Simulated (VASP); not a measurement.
# MgPb2N2 (P-3m1) in VASP: reference runs

Aim: a first look at MgPb2N2 with PBE, on the cell as given and on a disturbed one.

All numbers are computed with VASP 6.6.1; they aren't measurements. Logs are shortened: lines on timing, memory, paths and dates and some standing lists are left out, and cuts for length are marked.

### Step 1. The crystal as given

The structure is trigonal, space group P-3m1 (No. 164). Conventional cell: a = 3.392 Å, b = 3.392 Å, c = 9.235 Å, α = 90.00°, β = 90.00°, γ = 120.00°. Pb (site symmetry 3m) has 3 N at 2.39 Å as nearest neighbours. Mg (site symmetry -3m) is surrounded by 6 N at 2.34 Å. N (site symmetry 3m) is surrounded by 3 Mg at 2.34 Å and 3 Pb at 2.39 Å.

The cell comes from a database or a generator and needn't be the stable form of this composition.

### Step 2. Single point, PBE

INCAR

```
  PREC = Accurate
  ENCUT = 520
  EDIFF = 1E-7
  ISMEAR = -1
  SIGMA = 0.05
  LREAL = F
  LASPH = T
  NELM = 60
  ALGO = Normal
  ISIF = 2
  LWAVE = F
  LCHARG = T
  GGA = PE
  LELF = T
  LVHAR = T
  NBANDS = 28
```

KPOINTS

```
regular mesh
0
Gamma
  9 9 3
```

POSCAR

```
MgPb2N2
1.0
    3.3917442120      0.0000000000      0.0000000000
   -1.6958721060      2.9373366507      0.0000000000
    0.0000000000      0.0000000000      9.2349600287
Pb Mg N
2 1 2
Direct
    0.3333333333      0.6666666667      0.7134500000
    0.6666666667      0.3333333333      0.2865500000
    0.0000000000      0.0000000000      0.0000000000
    0.3333333333      0.6666666667      0.1381790000
    0.6666666667      0.3333333333      0.8618210000
```

Potentials or basis: VASP PAW PBE potentials, release 64 (Pb_d, Mg, N).

On the command line:

```sh
cat potpaw_PBE.64/Pb_d/POTCAR potpaw_PBE.64/Mg/POTCAR potpaw_PBE.64/N/POTCAR > POTCAR
mpirun -np 1 vasp_std > vasp.out
```

OUTCAR:

```text
PREC = Accurate
   ENCUT = 520
   EDIFF = 1E-7
   ISMEAR = -1
   LREAL = F
   LASPH = T
   NELM = 60
   ISIF = 2
   GGA = PE

 ion  position               nearest neighbor table
   1  0.333  0.667  0.713-   5 2.39   5 2.39   5 2.39   3 3.29   3 3.29   3 3.29
   2  0.667  0.333  0.287-   4 2.39   4 2.39   4 2.39   3 3.29   3 3.29   3 3.29
   3  0.000  0.000  0.000-   4 2.34   5 2.34   4 2.34   5 2.34   5 2.34   4 2.34   1 3.29   2 3.29
                             1 3.29   2 3.29   1 3.29   2 3.29
   4  0.333  0.667  0.138-   3 2.34   3 2.34   3 2.34   2 2.39   2 2.39   2 2.39
   5  0.667  0.333  0.862-   3 2.34   3 2.34   3 2.34   1 2.39   1 2.39   1 2.39

  LATTYP: Found a hexagonal cell.
 ALAT       =     3.3917442120
 C/A-ratio  =     2.7227760855

  Lattice vectors:

 A1 = (   3.3917442120,   0.0000000000,   0.0000000000)
 A2 = (  -1.6958721060,   2.9373366507,   0.0000000000)
 A3 = (   0.0000000000,   0.0000000000,   9.2349600287)

Analysis of symmetry for initial positions (statically):
=====================================================================
 Subroutine PRICEL returns:
 Original cell was already a primitive cell.

 Routine SETGRP: Setting up the symmetry group for a
 hexagonal supercell.

 Subroutine GETGRP returns: Found 12 space group operations
 (whereof 12 operations were pure point group operations)
 out of a pool of 24 trial point group operations.

The static configuration has the point symmetry D_3d.

Analysis of symmetry for dynamics (positions and initial velocities):
=====================================================================
 Subroutine PRICEL returns:
 Original cell was already a primitive cell.

 Routine SETGRP: Setting up the symmetry group for a
 hexagonal supercell.

 Subroutine GETGRP returns: Found 12 space group operations
 (whereof 12 operations were pure point group operations)
 out of a pool of 24 trial point group operations.

The dynamic configuration has the point symmetry D_3d.

 Subroutine INISYM returns: Found 12 space group operations
 (whereof 12 operations are pure point group operations),
 and found     1 'primitive' translations

----------------------------------------------------------------------------------------

                                     Primitive cell

  volume of cell :      92.0051

  direct lattice vectors                    reciprocal lattice vectors
     3.391744212  0.000000000  0.000000000     0.294833554  0.170222232  0.000000000
    -1.695872106  2.937336651  0.000000000     0.000000000  0.340444463  0.000000000
     0.000000000  0.000000000  9.234960029     0.000000000  0.000000000  0.108284172

  length of vectors
     3.391744212  3.391744212  9.234960029     0.340444463  0.340444463  0.108284172

  position of ions in fractional coordinates (direct lattice)
     0.333333333  0.666666667  0.713450000
     0.666666667  0.333333333  0.286550000
     0.000000000  0.000000000  0.000000000
     0.333333333  0.666666667  0.138179000
     0.666666667  0.333333333  0.861821000

  ion indices of the primitive-cell ions
   primitive index   ion index
                 1           1
                 2           2
                 3           3
                 4           4
                 5           5

----------------------------------------------------------------------------------------

 KPOINTS: regular mesh

Automatic generation of k-mesh.
 Grid dimensions read from file:
 generate k-points for:    9    9    3

 Generating k-lattice:

  Cartesian coordinates                     Fractional coordinates (reciprocal lattice)
     0.032759284  0.018913581  0.000000000     0.111111111  0.000000000  0.000000000
     0.000000000  0.037827163  0.000000000     0.000000000  0.111111111  0.000000000
     0.000000000  0.000000000  0.036094724     0.000000000  0.000000000  0.333333333

  Length of vectors
     0.037827163  0.037827163  0.036094724

  Shift w.r.t. Gamma in fractional coordinates (k-lattice)
     0.000000000  0.000000000  0.000000000

 Subroutine IBZKPT returns following result:
 ===========================================

 Found     31 irreducible k-points:

 Following reciprocal coordinates:
            Coordinates               Weight
  0.000000  0.000000  0.000000      1.000000
  0.111111 -0.000000  0.000000      6.000000
  0.222222 -0.000000  0.000000      6.000000
  0.333333 -0.000000  0.000000      6.000000
  0.444444 -0.000000  0.000000      6.000000
  0.111111  0.111111  0.000000      6.000000
[... 16 lines left out ...]
  0.222222  0.111111  0.333333     12.000000
 -0.111111  0.333333  0.333333     12.000000
 [... further k-points ...]
   k-points           NKPTS =     31   k-points in BZ     NKDIM =     31   number of bands    NBANDS=     28
   number of dos      NEDOS =    301   number of ions     NIONS =      5
   total plane-waves  NPLWV =  54880
   dimension x,y,z NGX =    28 NGY =   28 NGZ =   70
   dimension x,y,z NGXF=    56 NGYF=   56 NGZF=  140
   ions per type =               2   1   2
   NGX,Y,Z   is equivalent  to a cutoff of  13.72, 13.72, 12.60 a.u.
   NGXF,Y,Z  is equivalent  to a cutoff of  27.45, 27.45, 25.20 a.u.
 SYSTEM =  unknown system
   PREC   = accura    normal or accurate (medium, high low for compatibility)
   ISTART =      0    job   : 0-new  1-cont  2-samecut
   ICHARG =      2    charge: 1-file 2-atom 10-const
   ISPIN  =      1    spin polarized calculation?
   LNONCOLLINEAR =      F non collinear calculations
   LSORBIT =      F    spin-orbit coupling
   LASPH  =      T    aspherical Exc in radial PAW
   ENCUT  =  520.0 eV  38.22 Ry    6.18 a.u.   6.31  6.31 17.17*2*pi/ulx,y,z
   NELM   =     60;   NELMIN=  2; NELMDL= -5     # of ELM steps
   EDIFF  = 0.1E-06   stopping-criterion for ELM
   LREAL  =      F    real-space projection
   EDIFFG = 0.1E-05   stopping-criterion for IOM
   NSW    =      0    number of steps for IOM
   IBRION =     -1    ionic relax: 0-MD 1-quasi-New 2-CG
   NFREE  =      0    steps in history (QN), initial steepest desc. (CG)
   ISIF   =      2    stress and relaxation
   ISYM   =      2    0-nonsym 1-usesym 2-fastsym
   POTIM  = 0.5000    time-step for ionic-motion
   TEBEG  =    0.0;   TEEND  =   0.0 temperature during run
   PSTRESS=    0.0 pullay stress
   NELECT =      40.0000    total number of electrons
   NUPDOWN=      -1.0000    fix difference up-down
   EMIN   =  10.00;   EMAX   =-10.00  energy-range for DOS
   EFERMI =   0.00;   METHOD = LEGACY
   ISMEAR =    -1;   SIGMA  =   0.05  broadening in eV -4-tet -1-fermi 0-gaus
   EFERMI_NEDOS =   21; number of points for ismear=-14 and -15
   IALGO  =     38    algorithm
   IMIX   =      4    mixing-type and parameters
     AMIX     =   0.40;   BMIX     =  1.00
     AMIX_MAG =   1.60;   BMIX_MAG =  1.00
  volume/ion in A,a.u.               =      18.40       124.18
  Fermi-wavevector in a.u.,A,eV,Ry     =   1.240198  2.343634 20.926986  1.538090
  Thomas-Fermi vector in A             =   2.374649
   LORBIT       =      0    0 simple, 1 ext, 2 COOP (PROOUT), +10 PAW based schemes
   GGA     = PE    functional components
   LHFCALC =     F    Hartree Fock is set to
   AEXX    =    0.0000 exact exchange contribution
   IVDW    =     0    specifies the selected vdW correction
   LEPSILON=     F    determine dielectric tensor
   LRPA    =     F    only Hartree local field effects (RPA)
 non-spin polarized calculation
  energy-cutoff  :      520.00
  volume of cell :       92.01
 maximum number of plane-waves:      2495
 NGX is ok and might be reduce to    28
   NGX = 13   NGY = 13   NGZ = 35

 number of electron      40.0000002 magnetization

 Free energy of the ion-electron system (eV)
  ---------------------------------------------------
  ext. energy  EPLUGINS =         0.00000000
  ---------------------------------------------------
  free energy    TOTEN  =       -25.03706342 eV

  energy without entropy =      -25.03700006  energy(sigma->0) =      -25.03703174

 E-fermi :   6.0541     XC(G=0): -10.0945

 val. band max:        5.7332571766   @ k =   0.0000   0.0000   0.0000
 cond. band min:       6.3516882799   @ k =   0.0000   0.0000   0.0000
 fundamental gap:      0.6184311033
 Fermi energy:         6.0540785229

 k-point     1 :       0.0000    0.0000    0.0000
  band No.  band energies     occupation
      1     -10.8711      2.00000
      2     -10.8711      2.00000
      3     -10.8704      2.00000
      4     -10.8704      2.00000
      5     -10.8465      2.00000
      6     -10.8409      2.00000
[... 20 lines left out ...]
     27      13.5741      0.00000
     28      15.2309      0.00000

 k-point     2 :       0.1111   -0.0000    0.0000
  band No.  band energies     occupation
      1     -10.9086      2.00000
      2     -10.9062      2.00000
      3     -10.8323      2.00000
      4     -10.8315      2.00000
      5     -10.8088      2.00000
      6     -10.8012      2.00000
[... 20 lines left out ...]
     27      13.4526      0.00000
     28      15.1912      0.00000

 k-point     3 :       0.2222   -0.0000    0.0000
  band No.  band energies     occupation
      1     -11.0066      2.00000
      2     -10.9987      2.00000
      3     -10.7660      2.00000
      4     -10.7590      2.00000
      5     -10.7328      2.00000
      6     -10.7320      2.00000
[... 20 lines left out ...]
     27      13.4766      0.00000
     28      14.3774      0.00000

 k-point     4 :       0.3333   -0.0000    0.0000
  band No.  band energies     occupation
      1     -11.1194      2.00000
      2     -11.1108      2.00000
      3     -10.8378      2.00000
      4     -10.8298      2.00000
      5     -10.6437      2.00000
      6     -10.6386      2.00000
[... 578 lines left out ...]
     27      13.5655      0.00000
     28      14.6387      0.00000

 k-point    23 :       0.2222    0.1111    0.3333
  band No.  band energies     occupation
      1     -11.0523      2.00000
      2     -11.0424      2.00000
      3     -10.8042      2.00000
      4     -10.7935      2.00000
      5     -10.7302      2.00000
      6     -10.7232      2.00000
[... 20 lines left out ...]
     27      13.3076      0.00000
     28      13.8219      0.00000

 k-point    24 :      -0.1111    0.3333    0.3333
  band No.  band energies     occupation
      1     -11.0508      2.00000
      2     -11.0438      2.00000
      3     -10.8016      2.00000
      4     -10.7964      2.00000
      5     -10.7290      2.00000
      6     -10.7242      2.00000
[... 20 lines left out ...]
     27      13.3208      0.00000
     28      14.0127      0.00000

 [... further k-points ...]

------------------------ aborting loop because EDIFF is reached ----------------------------------------

  FORCE on cell =-STRESS in cart. coord.  units (eV):
  Direction    XX          YY          ZZ          XY          YZ          ZX
  --------------------------------------------------------------------------------------
  -------------------------------------------------------------------------------------
  Total       -0.1711586     -0.1711586     -0.0526518      0.0000000      0.0000000      0.0000000
  in kB       -2.9805574     -2.9805574     -0.9168793      0.0000000      0.0000000      0.0000000
  external PRESSURE =      -2.2926647 kB  Pullay stress =       0.0000000 kB

 VOLUME and BASIS-vectors are now :
 -----------------------------------------------------------------------------
  energy-cutoff  :      520.00
  volume of cell :       92.01
      direct lattice vectors                 reciprocal lattice vectors
     3.391744212  0.000000000  0.000000000     0.294833554  0.170222232  0.000000000
    -1.695872106  2.937336651  0.000000000     0.000000000  0.340444463  0.000000000
     0.000000000  0.000000000  9.234960029     0.000000000  0.000000000  0.108284172

 POSITION                                       TOTAL-FORCE (eV/Angst)
 -----------------------------------------------------------------------------------
     -0.00000      1.95822      6.58868        -0.000000      0.000000      0.028729
      1.69587      0.97911      2.64628        -0.000000      0.000000     -0.028729
      0.00000      0.00000      0.00000        -0.000000      0.000000      0.000000
     -0.00000      1.95822      1.27608         0.000000     -0.000000      0.020361
      1.69587      0.97911      7.95888        -0.000000      0.000000     -0.020361
 -----------------------------------------------------------------------------------
    total drift:                                0.000000     -0.000000     -0.000000

  FREE ENERGIE OF THE ION-ELECTRON SYSTEM (eV)
  ---------------------------------------------------
  free  energy   TOTEN  =       -25.0370634190 eV

  energy  without entropy=      -25.0370000644  energy(sigma->0) =      -25.03703174
```

It took 1.7 min on 1 thread of Intel Xeon Platinum 8375C at 2.90GHz (Ice Lake), shared host; peak memory 0.26 GiB.

What came out:

```yaml
Free_energy: -25.0371 eV
Pressure: -0.2 GPa
Largest_force: 0.029 eV/Å
Band_gap_on_the_k_mesh: 0.62 eV, direct
```

Forces in eV/Å, atoms in the order of the input:
```
Pb   0.000  0.000  0.029
Pb   0.000  0.000 -0.029
Mg   0.000  0.000  0.000
N    0.000  0.000  0.020
N    0.000  0.000 -0.020
```

Caveat: spin-orbit coupling is left out, which as a rule narrows the gap of such compounds by several tenths of an eV; an odd mesh through Γ misses points on the zone boundary, where band edges often lie.

[end of part 1 of 2]
